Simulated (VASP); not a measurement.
# Li3Mg (I4/mmm) in VASP: single point with r2SCAN+D4

Aim: the single point of Li3Mg with r2SCAN+D4.

All numbers are computed with VASP 6.6.1; they aren't measurements. Logs are shortened: lines on timing, memory, paths and dates and some standing lists are left out, and cuts for length are marked.

**1. Starting point**

It takes space group I4/mmm (No. 139, tetragonal). The conventional cell has a = 4.316 Å, b = 4.316 Å, c = 8.556 Å, α = 90.00°, β = 90.00°, γ = 90.00°. Li (site symmetry 4/mmm) has 8 Li at 3.04 Å and 4 Mg at 3.05 Å as nearest neighbours. Around Li (site symmetry -4m2) lie 8 Li at 3.04 to 3.05 Å and 4 Mg at 3.04 Å. Around Mg (site symmetry 4/mmm) lie 12 Li at 3.04 to 3.05 Å.

The cell comes from a database or a generator and needn't be the stable form of this composition.

**2. Single point, r2SCAN+D4**

Contents of POSCAR:

```
Li3Mg
1.0
   -2.1579310000      2.1579310000      4.2782020000
    2.1579310000     -2.1579310000      4.2782020000
    2.1579310000      2.1579310000     -4.2782020000
Li Mg
3 1
Direct
    0.5000000000      0.5000000000      0.0000000000
    0.2500000000      0.7500000000      0.5000000000
    0.7500000000      0.2500000000      0.5000000000
    0.0000000000      0.0000000000      0.0000000000
```

Contents of INCAR.step1:

```
PREC = Accurate
ENCUT = 520
ISMEAR = 1
SIGMA = 0.3
LREAL = F
LASPH = T
NELM = 80
NBANDS = 14
GGA = PE
ALGO = Normal
EDIFF = 1E-4
LWAVE = T
LCHARG = F
```

Contents of INCAR.step2:

```
PREC = Accurate
ENCUT = 520
EDIFF = 1E-6
ISMEAR = 1
SIGMA = 0.3
LREAL = F
LASPH = T
NELM = 80
ALGO = Normal
ISIF = 2
LWAVE = F
LCHARG = F
METAGGA = R2SCAN
LMIXTAU = T
IVDW = 13
VDW_S6 = 1.0
VDW_S8 = 0.6018749
VDW_A1 = 0.51559235
VDW_A2 = 5.77342911
NBANDS = 14
ISTART = 1
```

Contents of KPOINTS:

```
Automatic mesh
0
Gamma
  4 4 4
  0.5 0.5 0.5
```

Potentials or basis: VASP PAW PBE potentials, release 64 (Li_sv, Mg).

Command:

```
> cat potpaw_PBE.64/Li_sv/POTCAR potpaw_PBE.64/Mg/POTCAR > POTCAR
> cp INCAR.step1 INCAR
> mpirun -np 1 vasp_std > vasp.out
> cp INCAR.step2 INCAR
> mpirun -np 1 vasp_std > vasp.out
```

OUTCAR:

```text
PREC = Accurate
   ENCUT = 520
   EDIFF = 1E-6
   ISMEAR = 1
   LREAL = F
   LASPH = T
   NELM = 80
   ISIF = 2
   METAGGA = R2SCAN
   IVDW = 13
   ISTART = 1

 ion  position               nearest neighbor table
   1  0.500  0.500  0.000-   4 3.05   4 3.05   4 3.05   4 3.05
   2  0.250  0.750  0.500-   4 3.04   4 3.04   4 3.04   4 3.04
   3  0.750  0.250  0.500-   4 3.04   4 3.04   4 3.04   4 3.04
   4  0.000  0.000  0.000-   3 3.04   2 3.04   2 3.04   3 3.04   2 3.04   3 3.04   3 3.04   2 3.04
                             1 3.05   1 3.05   1 3.05   1 3.05

  LATTYP: Found a body centered tetragonal cell.
 ALAT       =     4.3158620000
 C/A-ratio  =     1.9825480982

  Lattice vectors:

 A1 = (  -2.1579310000,   2.1579310000,   4.2782020000)
 A2 = (   2.1579310000,  -2.1579310000,   4.2782020000)
 A3 = (   2.1579310000,   2.1579310000,  -4.2782020000)

Analysis of symmetry for initial positions (statically):
=====================================================================
 Subroutine PRICEL returns:
 Original cell was already a primitive cell.

 Routine SETGRP: Setting up the symmetry group for a
 body centered tetragonal supercell.

 Subroutine GETGRP returns: Found 16 space group operations
 (whereof 16 operations were pure point group operations)
 out of a pool of 16 trial point group operations.

The static configuration has the point symmetry D_4h.

Analysis of symmetry for dynamics (positions and initial velocities):
=====================================================================
 Subroutine PRICEL returns:
 Original cell was already a primitive cell.

 Routine SETGRP: Setting up the symmetry group for a
 body centered tetragonal supercell.

 Subroutine GETGRP returns: Found 16 space group operations
 (whereof 16 operations were pure point group operations)
 out of a pool of 16 trial point group operations.

The dynamic configuration has the point symmetry D_4h.

 Subroutine INISYM returns: Found 16 space group operations
 (whereof 16 operations are pure point group operations),
 and found     1 'primitive' translations

----------------------------------------------------------------------------------------

                                     Primitive cell

  volume of cell :      79.6886

  direct lattice vectors                    reciprocal lattice vectors
    -2.157931000  2.157931000  4.278202000     0.000000000  0.231703423  0.116871527
     2.157931000 -2.157931000  4.278202000     0.231703423  0.000000000  0.116871527
     2.157931000  2.157931000 -4.278202000     0.231703423  0.231703423  0.000000000

  length of vectors
     5.255125570  5.255125570  5.255125570     0.259509981  0.259509981  0.327678124

  position of ions in fractional coordinates (direct lattice)
     0.500000000  0.500000000  0.000000000
     0.250000000  0.750000000  0.500000000
     0.750000000  0.250000000  0.500000000
     0.000000000  0.000000000  0.000000000

  ion indices of the primitive-cell ions
   primitive index   ion index
                 1           1
                 2           2
                 3           3
                 4           4

----------------------------------------------------------------------------------------

 KPOINTS: Automatic mesh

Automatic generation of k-mesh.
 Grid dimensions read from file:
 generate k-points for:    4    4    4

 Generating k-lattice:

  Cartesian coordinates                     Fractional coordinates (reciprocal lattice)
     0.000000000  0.057925856  0.029217882     0.250000000  0.000000000  0.000000000
     0.057925856  0.000000000  0.029217882     0.000000000  0.250000000  0.000000000
     0.057925856  0.057925856  0.000000000     0.000000000  0.000000000  0.250000000

  Length of vectors
     0.064877495  0.064877495  0.081919531

  Shift w.r.t. Gamma in fractional coordinates (k-lattice)
     0.500000000  0.500000000  0.500000000

 Subroutine IBZKPT returns following result:
 ===========================================

 Found     11 irreducible k-points:

 Following reciprocal coordinates:
            Coordinates               Weight
  0.125000  0.125000  0.125000      8.000000
  0.375000  0.125000  0.125000      8.000000
 -0.125000  0.125000  0.125000      4.000000
  0.375000  0.375000  0.125000      4.000000
 -0.375000  0.375000  0.125000      8.000000
 -0.125000  0.375000  0.125000      8.000000
 -0.375000 -0.375000  0.125000      8.000000
 -0.125000 -0.375000  0.125000      8.000000
 -0.125000 -0.125000  0.125000      2.000000
 -0.375000  0.375000  0.375000      4.000000
 -0.375000 -0.375000  0.375000      2.000000
   k-points           NKPTS =     11   k-points in BZ     NKDIM =     11   number of bands    NBANDS=     14
   number of dos      NEDOS =    301   number of ions     NIONS =      4
   total plane-waves  NPLWV =  64000
   dimension x,y,z NGX =    40 NGY =   40 NGZ =   40
   dimension x,y,z NGXF=    80 NGYF=   80 NGZF=   80
   ions per type =               3   1
   NGX,Y,Z   is equivalent  to a cutoff of  12.65, 12.65, 12.65 a.u.
   NGXF,Y,Z  is equivalent  to a cutoff of  25.31, 25.31, 25.31 a.u.
 SYSTEM =  unknown system
   PREC   = accura    normal or accurate (medium, high low for compatibility)
   ISTART =      1    job   : 0-new  1-cont  2-samecut
   ICHARG =      0    charge: 1-file 2-atom 10-const
   ISPIN  =      1    spin polarized calculation?
   LNONCOLLINEAR =      F non collinear calculations
   LSORBIT =      F    spin-orbit coupling
   LASPH  =      T    aspherical Exc in radial PAW
   ENCUT  =  520.0 eV  38.22 Ry    6.18 a.u.   9.77  9.77  9.77*2*pi/ulx,y,z
   NELM   =     80;   NELMIN=  2; NELMDL=  0     # of ELM steps
   EDIFF  = 0.1E-05   stopping-criterion for ELM
   LREAL  =      F    real-space projection
   EDIFFG = 0.1E-04   stopping-criterion for IOM
   NSW    =      0    number of steps for IOM
   IBRION =     -1    ionic relax: 0-MD 1-quasi-New 2-CG
   NFREE  =      0    steps in history (QN), initial steepest desc. (CG)
   ISIF   =      2    stress and relaxation
   ISYM   =      2    0-nonsym 1-usesym 2-fastsym
   POTIM  = 0.5000    time-step for ionic-motion
   TEBEG  =    0.0;   TEEND  =   0.0 temperature during run
   PSTRESS=    0.0 pullay stress
   NELECT =      11.0000    total number of electrons
   NUPDOWN=      -1.0000    fix difference up-down
   EMIN   =  10.00;   EMAX   =-10.00  energy-range for DOS
   EFERMI =   0.00;   METHOD = LEGACY
   ISMEAR =     1;   SIGMA  =   0.30  broadening in eV -4-tet -1-fermi 0-gaus
   EFERMI_NEDOS =   21; number of points for ismear=-14 and -15
   IALGO  =     38    algorithm
   IMIX   =      4    mixing-type and parameters
     AMIX     =   0.40;   BMIX     =  1.00
     AMIX_MAG =   1.60;   BMIX_MAG =  1.00
  volume/ion in A,a.u.               =      19.92       134.44
  Fermi-wavevector in a.u.,A,eV,Ry     =   0.846071  1.598843  9.739547  0.715837
  Thomas-Fermi vector in A             =   1.961360
   LORBIT       =      0    0 simple, 1 ext, 2 COOP (PROOUT), +10 PAW based schemes
   METAGGA = R2SCAN    functional components
   LHFCALC =     F    Hartree Fock is set to
   AEXX    =    0.0000 exact exchange contribution
   IVDW    =    13    specifies the selected vdW correction
   LEPSILON=     F    determine dielectric tensor
   LRPA    =     F    only Hartree local field effects (RPA)
 non-spin polarized calculation
 Methfessel and Paxton  Order N= 1 SIGMA  =   0.30
  energy-cutoff  :      520.00
  volume of cell :       79.69
 maximum number of plane-waves:      2164
   NGX = 19   NGY = 19   NGZ = 19

 number of electron      10.9999992 magnetization

 Free energy of the ion-electron system (eV)
  ---------------------------------------------------
  ext. energy  EPLUGINS =         0.00000000
  ---------------------------------------------------
  free energy    TOTEN  =       -11.36358835 eV

  energy without entropy =      -11.36068932  energy(sigma->0) =      -11.36262201

 E-fermi :   1.0948     XC(G=0):  -8.0669

 val. band max:        1.0370312837   @ k =  -0.1250  -0.3750   0.1250
 cond. band min:       1.4640047217   @ k =   0.1250   0.1250   0.1250
 fundamental gap:      0.4269734380
 Fermi energy:         1.0948000266

 k-point     1 :       0.1250    0.1250    0.1250
  band No.  band energies     occupation
      1     -46.5998      2.00000
      2     -46.5175      2.00000
      3     -46.5112      2.00000
      4      -2.8393      2.00000
      5       1.4640     -0.07091
      6       1.5704     -0.04750
      7       2.5730     -0.00000
      8       3.9589     -0.00000
      9       4.6058     -0.00000
     10       4.7683     -0.00000
     11       7.9636      0.00000
     12       9.8350      0.00000
     13      10.1261      0.00000
     14      10.7116      0.00000

 k-point     2 :       0.3750    0.1250    0.1250
  band No.  band energies     occupation
      1     -46.5994      2.00000
      2     -46.5146      2.00000
      3     -46.5144      2.00000
      4      -1.5632      2.00000
      5      -0.6786      2.00000
      6       1.7629     -0.00718
      7       1.8475     -0.00222
      8       3.5168     -0.00000
      9       4.2200     -0.00000
     10       6.8932     -0.00000
     11       6.9564     -0.00000
     12       9.9510      0.00000
     13      10.5964      0.00000
     14      11.6330      0.00000
[... 122 lines left out ...]
      1     -46.5994      2.00000
      2     -46.5194      2.00000
      3     -46.5099      2.00000
      4      -2.1163      2.00000
      5      -0.9240      2.00000
      6       0.3896      2.00440
      7       2.9900     -0.00000
      8       5.2766     -0.00000
      9       7.2501      0.00000
     10       8.3577      0.00000
     11       9.0582      0.00000
     12       9.3361      0.00000
     13      10.0253      0.00000
     14      11.0208      0.00000

 k-point    11 :      -0.3750   -0.3750    0.3750
  band No.  band energies     occupation
      1     -46.5996      2.00000
      2     -46.5212      2.00000
      3     -46.5079      2.00000
      4      -2.9133      2.00000
      5      -0.7261      2.00000
      6       2.6024     -0.00000
      7       2.6025     -0.00000
      8       5.2297     -0.00000
      9       5.2852     -0.00000
     10       8.9091      0.00000
     11       8.9091      0.00000
     12      10.3339      0.00000
     13      10.4262      0.00000
     14      11.0433      0.00000

------------------------ aborting loop because EDIFF is reached ----------------------------------------

  DFT-D4 for vdW energy calculation

  Edisp (eV):   -0.04637

  FORCE on cell =-STRESS in cart. coord.  units (eV):
  Direction    XX          YY          ZZ          XY          YZ          ZX
  --------------------------------------------------------------------------------------
  -------------------------------------------------------------------------------------
  Total       0.13286     0.13286     0.03480     0.00000     0.00000     0.00000
  in kB       2.67118     2.67118     0.69958     0.00000     0.00000     0.00000
  external pressure =        2.01 kB  Pullay stress =        0.00 kB

 VOLUME and BASIS-vectors are now :
 -----------------------------------------------------------------------------
  energy-cutoff  :      520.00
  volume of cell :       79.69
      direct lattice vectors                 reciprocal lattice vectors
    -2.157931000  2.157931000  4.278202000     0.000000000  0.231703423  0.116871527
     2.157931000 -2.157931000  4.278202000     0.231703423  0.000000000  0.116871527
     2.157931000  2.157931000 -4.278202000     0.231703423  0.231703423  0.000000000

 POSITION                                       TOTAL-FORCE (eV/Angst)
 -----------------------------------------------------------------------------------
      0.00000      0.00000      4.27820         0.000000      0.000000     -0.000000
      2.15793     -0.00000      2.13910        -0.000000     -0.000000     -0.000000
     -0.00000      2.15793      2.13910         0.000000      0.000000      0.000000
      0.00000      0.00000      0.00000         0.000000      0.000000     -0.000000
 -----------------------------------------------------------------------------------
    total drift:                               -0.000000     -0.000000      0.000000

  FREE ENERGIE OF THE ION-ELECTRON SYSTEM (eV)
  ---------------------------------------------------
  free  energy   TOTEN  =       -11.4099609576 eV

  energy  without entropy=      -11.4070619294  energy(sigma->0) =      -11.40899461
```

Wall time 89 s (1 thread of AMD EPYC 7R13 (Zen 3), shared host); peak memory 0.22 GiB.

What came out:

| Quantity | Value |
| --- | --- |
| Free energy | -11.4100 eV |
| Band gap on the k mesh | none (metal or under the smearing width) |
| Dispersion energy per atom | -0.012 eV |

Caveat: the k mesh is coarse (spacing up to 0.51 Å⁻¹), so the values aren't converged; the cutoff is under 1.25 times the usual one of these potentials, so pressure, stress and relaxed cells hold a basis-set (Pulay) error; the PAW data sets were made with another functional, which shifts forces and pressure a little; pairwise dispersion overbinds metals, which lowers pressure and volume.
